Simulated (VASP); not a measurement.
# SrTl (Pm-3m) in VASP: further runs, part 2 of 2

VASP 6.6.1. Earlier steps stand in the parts before.

## 3. Single point, PBEsol

INCAR reads:

```
SYSTEM = SrTl
PREC     = Accurate       ! precision mode
ENCUT    = 520            ! plane-wave cutoff, eV
EDIFF    = 1E-6           ! SCF threshold, eV
ISMEAR   = -1             ! smearing method
SIGMA    = 0.129          ! smearing width, eV
LREAL    = .FALSE.        ! projectors in reciprocal space
LASPH    = .TRUE.         ! aspherical terms in the spheres
NELM     = 60             ! most SCF steps
ALGO     = Normal         ! electronic algorithm
ISIF     = 2              ! what is computed and relaxed
LWAVE    = .FALSE.        ! write WAVECAR
LCHARG   = .FALSE.        ! write CHGCAR
GGA      = PS             ! functional
NBANDS   = 18             ! bands
```

KPOINTS reads:

```
regular mesh
0
G
  5 5 5
  0 0 0
```

POSCAR reads:

```
SrTl
1.0
    4.0501140000      0.0000000000      0.0000000000
    0.0000000000      4.0501140000      0.0000000000
    0.0000000000      0.0000000000      4.0501140000
Sr Tl
1 1
Direct
    0.0000000000      0.0000000000      0.0000000000
    0.5000000000      0.5000000000      0.5000000000
```

Potentials or basis: VASP PAW PBE potentials, release 64 (Sr_sv, Tl_d).

Command:

```console
cat potpaw_PBE.64/Sr_sv/POTCAR potpaw_PBE.64/Tl_d/POTCAR > POTCAR
mpirun -np 1 vasp_std > vasp.out
```

OUTCAR:

```text
SYSTEM = SrTl
   PREC = Accurate
   ENCUT = 520
   EDIFF = 1E-6
   ISMEAR = -1
   LREAL = .FALSE.
   LASPH = .TRUE.
   NELM = 60
   ISIF = 2
   GGA = PS

 ion  position               nearest neighbor table
   1  0.000  0.000  0.000-   2 3.51   2 3.51   2 3.51   2 3.51   2 3.51   2 3.51   2 3.51   2 3.51

   2  0.500  0.500  0.500-   1 3.51   1 3.51   1 3.51   1 3.51   1 3.51   1 3.51   1 3.51   1 3.51

  LATTYP: Found a simple cubic cell.
 ALAT       =     4.0501140000

  Lattice vectors:

 A1 = (   4.0501140000,   0.0000000000,   0.0000000000)
 A2 = (   0.0000000000,   4.0501140000,   0.0000000000)
 A3 = (   0.0000000000,   0.0000000000,   4.0501140000)

Analysis of symmetry for initial positions (statically):
=====================================================================
 Subroutine PRICEL returns:
 Original cell was already a primitive cell.

 Routine SETGRP: Setting up the symmetry group for a
 simple cubic supercell.

 Subroutine GETGRP returns: Found 48 space group operations
 (whereof 48 operations were pure point group operations)
 out of a pool of 48 trial point group operations.
[... 145 lines left out ...]
  free energy    TOTEN  =        -5.40429537 eV

  energy without entropy =       -5.31702712  energy(sigma->0) =       -5.36066124

 E-fermi :   4.3264     XC(G=0):  -9.3941

 val. band max:        4.2755003097   @ k =   0.2000   0.2000   0.2000
 cond. band min:       4.4180254941   @ k =   0.2000   0.2000   0.0000
 fundamental gap:      0.1425251843
 Fermi energy:         4.3264197192

 k-point     1 :       0.0000    0.0000    0.0000
  band No.  band energies     occupation
      1     -31.5003      2.00000
      2     -13.4710      2.00000
      3     -13.4710      2.00000
      4     -13.4710      2.00000
      5      -7.1863      2.00000
      6      -7.1863      2.00000
[... 187 lines left out ...]
      5      -7.1415      2.00000
      6      -7.1233      2.00000
[... 10 lines left out ...]
     17      11.1079      0.00000
     18      11.1079      0.00000

------------------------ aborting loop because EDIFF is reached ----------------------------------------

  FORCE on cell =-STRESS in cart. coord.  units (eV):
  Direction    XX          YY          ZZ          XY          YZ          ZX
  --------------------------------------------------------------------------------------
  -------------------------------------------------------------------------------------
  Total       -0.0843447     -0.0843447     -0.0843447     -0.0000000     -0.0000000     -0.0000000
  in kB       -2.0340740     -2.0340740     -2.0340740     -0.0000000     -0.0000000     -0.0000000
  external PRESSURE =      -2.0340740 kB  Pullay stress =       0.0000000 kB

 VOLUME and BASIS-vectors are now :
 -----------------------------------------------------------------------------
  energy-cutoff  :      520.00
  volume of cell :       66.44
      direct lattice vectors                 reciprocal lattice vectors
     4.050114000  0.000000000  0.000000000     0.246906630  0.000000000  0.000000000
     0.000000000  4.050114000  0.000000000     0.000000000  0.246906630  0.000000000
     0.000000000  0.000000000  4.050114000     0.000000000  0.000000000  0.246906630

 POSITION                                       TOTAL-FORCE (eV/Angst)
 -----------------------------------------------------------------------------------
      0.00000      0.00000      0.00000         0.000000      0.000000      0.000000
      2.02506      2.02506      2.02506         0.000000      0.000000      0.000000
 -----------------------------------------------------------------------------------
    total drift:                                0.000000      0.000000      0.000000

  FREE ENERGIE OF THE ION-ELECTRON SYSTEM (eV)
  ---------------------------------------------------
  free  energy   TOTEN  =        -5.4042953685 eV

  energy  without entropy=       -5.3170271203  energy(sigma->0) =       -5.36066124
```

OSZICAR:

```text
N       E                     dE             d eps       ncg     rms          rms(c)
DAV:   1     0.106406221447E+03    0.10641E+03   -0.11752E+04   360   0.116E+03
DAV:   2    -0.226878104766E+01   -0.10868E+03   -0.10685E+03   412   0.254E+02
DAV:   3    -0.545255188487E+01   -0.31838E+01   -0.31637E+01   562   0.335E+01
DAV:   4    -0.549620479835E+01   -0.43653E-01   -0.43537E-01   456   0.327E+00
DAV:   5    -0.549708068560E+01   -0.87589E-03   -0.87570E-03   492   0.408E-01    0.166E+01
DAV:   6    -0.541938496377E+01    0.77696E-01   -0.17210E-01   394   0.288E+00    0.921E+00
DAV:   7    -0.540582366040E+01    0.13561E-01   -0.75951E-02   392   0.223E+00    0.809E-01
DAV:   8    -0.540418829756E+01    0.16354E-02   -0.13627E-02   518   0.703E-01    0.119E-01
DAV:   9    -0.540426178047E+01   -0.73483E-04   -0.29176E-04   424   0.943E-02    0.659E-02
DAV:  10    -0.540429469212E+01   -0.32912E-04   -0.22301E-05   472   0.342E-02    0.193E-02
DAV:  11    -0.540429536852E+01   -0.67640E-06   -0.97264E-07   324   0.747E-03
   1 F= -.54042954E+01 E0= -.53606612E+01  d E =-.872682E-01
```

Wall time 4.9 s (1 thread of Intel Xeon 6975P-C (Granite Rapids), shared host); peak memory 0.17 GiB.

What came out:

| Quantity | Value |
| --- | --- |
| Free energy | -5.4043 eV |
| Pressure | -0.2 GPa |
| Band gap on the k mesh | none (metal or under the smearing width) |

Levels at points of the mesh, in eV from the Fermi level:
| k point | band 8 | band 9 | band 10 | band 11 | band 12 | band 13 | band 14 | band 15 |
| --- | --- | --- | --- | --- | --- | --- | --- | --- |
| (0.00, 0.00, 0.00) | -11.40 | -11.40 | -7.97 | 1.13 | 1.13 | 2.74 | 2.74 | 2.74 |

Caveat: the PAW data sets were made with another functional, which shifts forces and pressure a little.

## 4. Single point, PBEsol

INCAR reads:

```
SYSTEM = SrTl
PREC = Accurate ; ENCUT = 520
EDIFF = 1E-7 ; ISMEAR = 1
SIGMA = 0.1 ; LREAL = .False.
LASPH = .True. ; NELM = 80
ALGO = Normal ; ISIF = 2
LWAVE = .False. ; LCHARG = .False.
GGA = PS ; NBANDS = 18
```

KPOINTS reads:

```
regular mesh
0
Gamma
  8 8 8
  0 0 0
```

POSCAR is that of step 3.

Command:

```console
cat potpaw_PBE.64/Sr_sv/POTCAR potpaw_PBE.64/Tl_d/POTCAR > POTCAR
mpirun -np 1 vasp_std > vasp.out
```

Wall time 13 s (1 thread of Intel Xeon 6975P-C (Granite Rapids), shared host); peak memory 0.19 GiB.

The run converged. Its results:

| Property | Result |
| --- | --- |
| Free energy | -5.4090 eV |
| Pressure | -0.6 GPa |
| Band gap on the k mesh | none (metal or under the smearing width) |

Levels at points of the mesh, in eV from the Fermi level:
| k point | band 10 | band 11 | band 12 | band 13 | band 14 | band 15 |
| --- | --- | --- | --- | --- | --- | --- |
| (0.00, 0.00, 0.00) | -7.85 | 1.24 | 1.24 | 2.86 | 2.86 | 2.86 |
| (0.50, 0.00, 0.00) | -6.36 | -2.96 | 1.62 | 1.62 | 1.62 | 5.06 |
| (0.50, 0.50, 0.00) | -5.95 | -0.82 | -0.82 | 0.94 | 3.71 | 3.71 |
| (0.50, 0.50, 0.50) | -4.70 | -1.41 | -1.41 | -1.41 | 4.30 | 4.30 |

Caveat: the PAW data sets were made with another functional, which shifts forces and pressure a little. Spin-orbit coupling is left out, which matters for the levels of Tl.
